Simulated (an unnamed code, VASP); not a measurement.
# Cross-check of SnO2 (Cassiterite) between VASP and the unnamed code, part 2 of 2

Aim: how closely do two programs agree when they are given the same cell, functional and k mesh? The cell is taken from a series of runs on this material, whose earlier steps may have relaxed, scaled, displaced or heated it; both programs get it as it stands.

VASP 6.6.1 and the unnamed code.

So far: Starting point; VASP: G0W0 gap, PBE.

## 3. The unnamed code: G0W0 gap, PBE

Level of this step: the unnamed code beside VASP: G0W0 on Kohn-Sham DFT, plane waves, PBE (unnamed code).

The unnamed code runs on its default PAW (the set named soft_2) files.

The same cell, functional and mesh now go to the unnamed code, which takes its cutoff from its data sets.

Input file input.yaml:

```yaml
crystal:
  lattice:
    - [4.738, 0.0, 0.0]
    - [0.0, 4.738, 0.0]
    - [0.0, 0.0, 3.1865]
  atoms:
    - { symbol: Sn, position: [0.0, 0.0, 0.0] }
    - { symbol: Sn, position: [0.5, 0.5, 0.5] }
    - { symbol: O, position: [0.305398589, 0.305398589, 0.0] }
    - { symbol: O, position: [0.194601411, 0.805398589, 0.5] }
    - { symbol: O, position: [0.694601411, 0.694601411, 0.0] }
    - { symbol: O, position: [0.805398589, 0.194601411, 0.5] }
kpoints:
  mp_grid: { grid: [4, 4, 4] }
hamiltonian:
  xc: pbe
scf:
  occupations: { method: fixed }
gw:
  n_empty_bands: 269
  ecut_chi: 140
  qp_bands: [v2, c2]
  qp_kpoints: band_edges
  screening: { model: contour_deformation }
```

Run with:

```
$ dft run input.yaml --threads 3 --pin off --max-ram 92160MiB --backend cuda --devices 1 --max-vram 13GiB --events-out ev --progress --plain --runs-dir out
```

Numbers of over 12 decimals in the logs are rounded to 6 here.

The log of the run:

```text
GPUs: using 1 of 1 available (devices: 1).
Engine: dft, x86_64-unknown-linux-gnu
Pseudopotentials: kind: paw
Pseudopotential: Sn, paw, valence charge 14, recommended cutoff 420 eV (normal), Sn.paw
Pseudopotential: O, paw, valence charge 6, recommended cutoff 420 eV (normal), O.paw
Functional definition: PBE
  parameter kappa = 0.804
  parameter beta = 0.066725
  exchange = pbe_x(kappa = kappa, mu = beta*pi^2/3)
  correlation = pbe_c(beta = beta)
device memory: the entry about to start is reckoned to put 0.8 GiB on a device that reports 63.1 GiB free (of which the cap on the GPU budget leaves the run 13.0 GiB)
GPU FFT provider: cuFFT
GPU libraries: cuBLAS 13.8.2, cuFFT 12.4.0, cuSOLVER 12.3.4
Crystal: 6 atoms, lattice volume = 71.533 Å³
Basis set: ecut = 420 eV, 1411 PW (Γ)
Bands: 32, of which v1, the nominal top of the filled ones, is band 26 counted from 1 (25 counted from 0)
Symmetry: 16 space group operations
Space group: P42/mnm (ITA 136), of the structure as read, at distance tolerance 4.2e-5 Å
k-points: 18 of 64
Non-local potential: Sn, projectors of the file, l = 0: 2, l = 1: 2, l = 2: 2, l = 3: 2
Non-local potential: O, projectors of the file, l = 0: 2, l = 1: 2, l = 2: 1
PAW form: soft (Blöchl's): semilocal exchange-correlation on the pseudo side does not see the compensation charge
PAW one-centre angular grid: Sn, 590 points (default); XC on 64 Gauss nodes
PAW one-centre angular grid: O, 110 points (default); XC on 64 Gauss nodes
Initial density: superposition of atomic densities (neutral atoms: chi_scale 0, normalization atom), corrected by the library's trained network
Initial wavefunctions: pseudopotential atomic-orbital guess
GPU buffer pool allocated for 24576 grid points (all kernels)
GPU transforms: local potential and band sums: pruned to the plane-wave sphere, on 32×32×24
Functional: x = pbe(κ = 0.804, μ = 0.219515), c = pbe(β = 0.066725)
SCF iter   1: F=—  HF=-14317.833896 eV  |F-HF|=—  |Δ(HF+E_count)|=         —  Δρ=1.05e-3  dr2=2.29e-4  ethr=1.77e-3  ⟨swp⟩=4.0  Hψ=2237  notcnv=0  defer=70
preconditioner: auto → Resta (q_TF=auto, 2.587 Å⁻¹)  ε∞=3.6  [insulator: Δε(μ)=1.245 eV  Ē_g=19.766 eV  n_scr=18 (ndim 8)  ℏωp=31.7 eV  f_vac=0.026  ε∞_Penn≈3.6]
SCF iter   2: F=—  HF=-14317.835595 eV  |F-HF|=—  |Δ(HF+E_count)|=   1.70e-3  Δρ=5.96e-4  dr2=7.95e-5  ethr=4.41e-7  ⟨swp⟩=2.7  Hψ=1249  notcnv=0  defer=72
SCF iter   3: F=—  HF=-14317.835875 eV  |F-HF|=—  |Δ(HF+E_count)|=   2.80e-4  Δρ=2.26e-4  dr2=2.12e-5  ethr=1.53e-7  ⟨swp⟩=2.4  Hψ=851  notcnv=0  defer=70
SCF iter   4: F=—  HF=-14317.835904 eV  |F-HF|=—  |Δ(HF+E_count)|=   2.94e-5  Δρ=5.00e-5  dr2=1.47e-6  ethr=4.08e-8  ⟨swp⟩=2.0  Hψ=755  notcnv=0  defer=72
iter 5 did not close the SCF: its close was put off for the readings that it lacked (scf_convergence_deferred on its scf_iter line)
SCF iter   5: F=-14317.835905 eV  HF=-14317.835905 eV  |F-HF|=9.24e-8  |Δ(HF+E_count)|=   6.82e-7  Δρ=1.19e-5  dr2=6.69e-8  ethr=2.83e-9  ⟨swp⟩=2.0  Hψ=953  notcnv=0  defer=72
SCF iter   6: F=-14317.835905 eV  HF=-14317.835905 eV  |F-HF|=3.50e-9  |Δ(HF+E_count)|=   1.12e-7  Δρ=2.64e-6  dr2=2.61e-9  ethr=1.29e-10  ⟨swp⟩=6.4  Hψ=2418  notcnv=0
SCF 1 converged in 6 iterations: F = -14317.835905 eV  dr2 = 2.61e-9
  greatest PAW one-centre occupation: 0.996 electrons in one spin orbital (limit 2), on the Sn atom at site 1 (counted from 0), in its partial waves of l = 2
device memory: the entry about to start is reckoned to put 0.9 GiB (of the 1.0 GiB reckoned in all, the device holds 0.1 GiB already) on a device that reports 62.7 GiB free (of which the cap on the GPU budget leaves the run 12.9 GiB)
NSCF: frozen V_eff on 18 k-points, pencils in batches of 32, up to order 128
the band table was solved once the SCF had ended and its energy, with any forces and stress, was formed, with the checks that follow a solve (2264 applications of the Hamiltonian). They found nothing against the state; the energy, forces and stress were not computed again (output.eigenvalues in the input reference)
device memory: the entry about to start is reckoned to put 4.1 GiB on a device that reports 62.4 GiB free (of which the cap on the GPU budget leaves the run 13.0 GiB)
NSCF: frozen V_eff on 18 k-points
G₀W₀ screening: q 1/18
[... further progress lines ...]
SCF converged after 6 iterations
Free energy (F): -14317.835905 eV
Harris-Foulkes:  -14317.835905 eV  (|F-HF|=3.50e-9)
Internal energy: -14317.835905 eV  (E = F + TS)
E sigma→0 (E₀):  -14317.835905 eV
Fermi energy:    9.535279 eV
--- Per-component energies (eV) ---
  E_band       = -114.562623
  E_kinetic    = 1085.110945
  E_local      = -2855.638106  (includes V_loc(G=0)·N_el)
  E_nonlocal   = 134.887744
  E_hartree    = 1488.517870
  E_xc         = -1054.885598
  E_vxc        = -563.976177  (∫ρ·V_xc dr)
  E_paw        = -8930.455835  (= ΣΔE_a)
  E_vpaw       = -891.991675  (= ΣTr[D̂ρ^β])
  E_aug_tail   = 0.010018  (compensation charges beyond the density's cutoff)
  E_ewald      = -4185.382942
  E_smearing   = -0.000000  (= −TS)
  E_closure    = 0.000000  (closes the sum)
  Σ components = -14317.835905   (vs F -14317.835905, Δ=0.00e0)
--- Band table (eV; the first three rows and the last of 18) ---
  k-point 0: bands = [... 22 lower, 8.3020, 8.7536, 8.7536, 9.5353, 10.7788, 15.7577, 15.8786, 15.8786, ... 2 higher]
  k-point 1: bands = [... 22 lower, 7.0394, 8.6849, 8.6849, 9.0320, 13.3385, 16.5085, 17.9676, 17.9676, ... 2 higher]
  k-point 2: bands = [... 22 lower, 7.8714, 7.8714, 8.2815, 8.2815, 15.7286, 15.7286, 19.2960, 19.2960, ... 2 higher]
  k-point 17: bands = [... 22 lower, 8.5842, 8.5842, 8.6979, 8.6979, 14.3702, 14.3702, 18.4826, 18.4826, ... 2 higher]
--- G₀W₀: contour deformation, 7 samples at zero and on the imaginary axis and 2 off it, 64 q-points, 269 empty bands' worth ---
  eigenvalues of the whole cell's RPA ε∞ on this k-mesh (on a slab, of 1 + 4πα/V) = 4.4935, 4.4935, 4.7692; static W/v taken at q = 0 is 0.216123
  bands read: the sum over 295 bands ends inside a degenerate multiplet in 12 slots, whose members it reads at an even weight; the widest, k=1: bands 295 to 296 (counted from 1) at 1/2 each
  gw.qp_kpoints: band_edges: 8 of 18 stored k-points solved, in 1 pass; an edge of the gap read off the rows below is read off those points alone
    valence top: of the k-points left out ik 1 came nearest to being solved in a further pass, in band 26 (counted from 1, as in the quasiparticle table): it holds the edge there only if its correction is more favourable than any solved in that band by at least 0.401 eV; those differ by 0.254 eV
    conduction bottom: of the k-points left out ik 1 came nearest to being solved in a further pass, in band 27 (counted from 1, as in the quasiparticle table): it holds the edge there only if its correction is more favourable than any solved in that band by at least 2.560 eV; those differ by 0.605 eV
  `?` marks the rows in doubt; gw_qp.tsv's column doubts and the gw_qp event give each row's grounds
    ik  band        ε_KS         Σx   Σc(E_QP)       V_xc       Z   E_QP_lin       E_QP  E_QP is
     0    25      8.7536   -26.4200     4.8879   -20.7480  0.7493     7.9573     7.9695  root
     0    26      9.5353   -27.1826     5.2143   -21.1438  0.7500     8.6976     8.7108  root
     0    27     10.7788   -14.4717    -3.4759   -18.6129  0.8215    11.4486    11.4442  root
     0    28     15.7577   -12.0906    -4.7619   -17.8340  0.8006    16.7580    16.7392  root
     2    25      8.2815   -26.2895     5.3908   -19.9227  0.7412     7.2815     7.3055  root
     2    26      8.2815   -26.2895     5.3908   -19.9227  0.7412     7.2815     7.3055  root
     2    27     15.7286   -14.7533    -4.7320   -20.7500  0.7855    17.0263    16.9933  root ?
     2    28     15.7286   -14.7533    -4.7320   -20.7500  0.7855    17.0263    16.9933  root ?
     3    25      8.7960   -26.5172     4.9160   -20.8066  0.7495     7.9888     8.0014  root
     3    26      9.2490   -26.7080     5.1588   -20.6933  0.7494     8.3780     8.3930  root
     3    27     12.0809   -15.6123    -3.2339   -19.6174  0.8072    12.8592    12.8522  root
     3    28     15.2588   -12.8696    -4.4874   -18.3339  0.7983    16.2539    16.2357  root
     6    25      8.9080   -26.5710     5.0010   -20.7383  0.7495     8.0620     8.0763  root
     6    26      8.9080   -26.5710     5.0010   -20.7383  0.7495     8.0620     8.0763  root
     6    27     13.9801   -14.8356    -3.9486   -19.7552  0.7966    14.9696    14.9512  root
     6    28     13.9801   -14.8356    -3.9486   -19.7552  0.7966    14.9696    14.9512  root
     8    25      8.8312   -27.1756     4.4084   -22.0453  0.7593     8.1002     8.1093  root
     8    26      8.8312   -27.1756     4.4084   -22.0453  0.7593     8.1002     8.1093  root
     8    27     16.0064   -14.8739    -4.7970   -20.9415  0.7818    17.3133    17.2769  root
     8    28     16.0064   -14.8739    -4.7970   -20.9415  0.7818    17.3133    17.2769  root
     9    25      8.7007   -26.5068     5.0743   -20.5851  0.7472     7.8380     7.8532  root
     9    26      9.0519   -26.5729     5.2074   -20.4794  0.7479     8.1489     8.1657  root
     9    27     12.8731   -15.6032    -3.4902   -19.9670  0.8025    13.7573    13.7466  root
     9    28     15.0009   -13.1345    -4.4652   -18.5863  0.7988    16.0058    15.9876  root
    13    25      8.8012   -26.6288     5.1286   -20.6288  0.7476     7.9136     7.9299  root
    13    26      8.8012   -26.6288     5.1286   -20.6288  0.7476     7.9136     7.9299  root
    13    27     14.8696   -14.5765    -4.3984   -20.0888  0.7948    16.0079    15.9835  root
    13    28     14.8696   -14.5765    -4.3984   -20.0888  0.7948    16.0079    15.9835  root
    17    25      8.6979   -26.6364     5.3969   -20.3116  0.7436     7.7505     7.7701  root
    17    26      8.6979   -26.6364     5.3969   -20.3116  0.7436     7.7505     7.7701  root
    17    27     14.3702   -13.2979    -4.3275   -18.6203  0.8104    15.3804    15.3652  root
    17    28     14.3702   -13.2979    -4.3275   -18.6203  0.8104    15.3804    15.3652  root
```

Elapsed: 20 s, on 1 × NVIDIA H100 80GB HBM3 (shared by up to 6 runs) with 3 threads of AMD EPYC 7R13 (Zen 3), shared host; peak memory 1.4 GiB.

Reading the cycles: dr2 is the Hartree energy of the density residual (eV), the measure of convergence; HF is the Harris–Foulkes estimate of the energy, which meets the free energy F at convergence.

## 4. Differences

Known differences besides the potentials themselves: fixed occupations in the unnamed code, narrow Gaussian smearing in VASP; the cutoff is 420 eV in the unnamed code and 440 eV in VASP; VASP leaves aspherical gradient terms in its spheres out (LASPH is not set), the unnamed code keeps them; the unnamed code integrates over frequency by contour deformation, VASP on a grid of NOMEGA points; the unnamed code's G0W0 levels solve the quasiparticle equation, VASP's are linearised. Total energies have different zeros and are not compared.

The two programs side by side:

| quantity | unnamed code | VASP | difference |
| --- | --- | --- | --- |
| G0W0 gap on the mesh (eV) | 2.73 | 2.69 | +0.04 |
| Kohn-Sham gap under it (eV) | 1.24 | 1.21 | +0.03 |

## 5. Summary of results

| Property | Result |
| --- | --- |
| difference in G0W0 gap on the mesh (G0W0 gap, PBE) | 0.040 eV |

What this shows: The difference in G0W0 gap on the mesh is 0.040 eV (G0W0 gap, PBE). How closely two codes agree says nothing of how well the functional describes the real material.

[Lines on the potential files, build, host, timing and source positions are cut from VASP's logs without a mark.]

[Logs are printed without paths, hosts, clocks, repeated set-up lines and the standing remarks that a program may print on its own settings, such as how far it seeks lower states.]

[Hosts, paths, dates, database ids (printed as entryN), source tags and the programs' standing remarks are cut or masked in the printed files.]

[VASP runs that did not converge can be left out without a line of their own.]
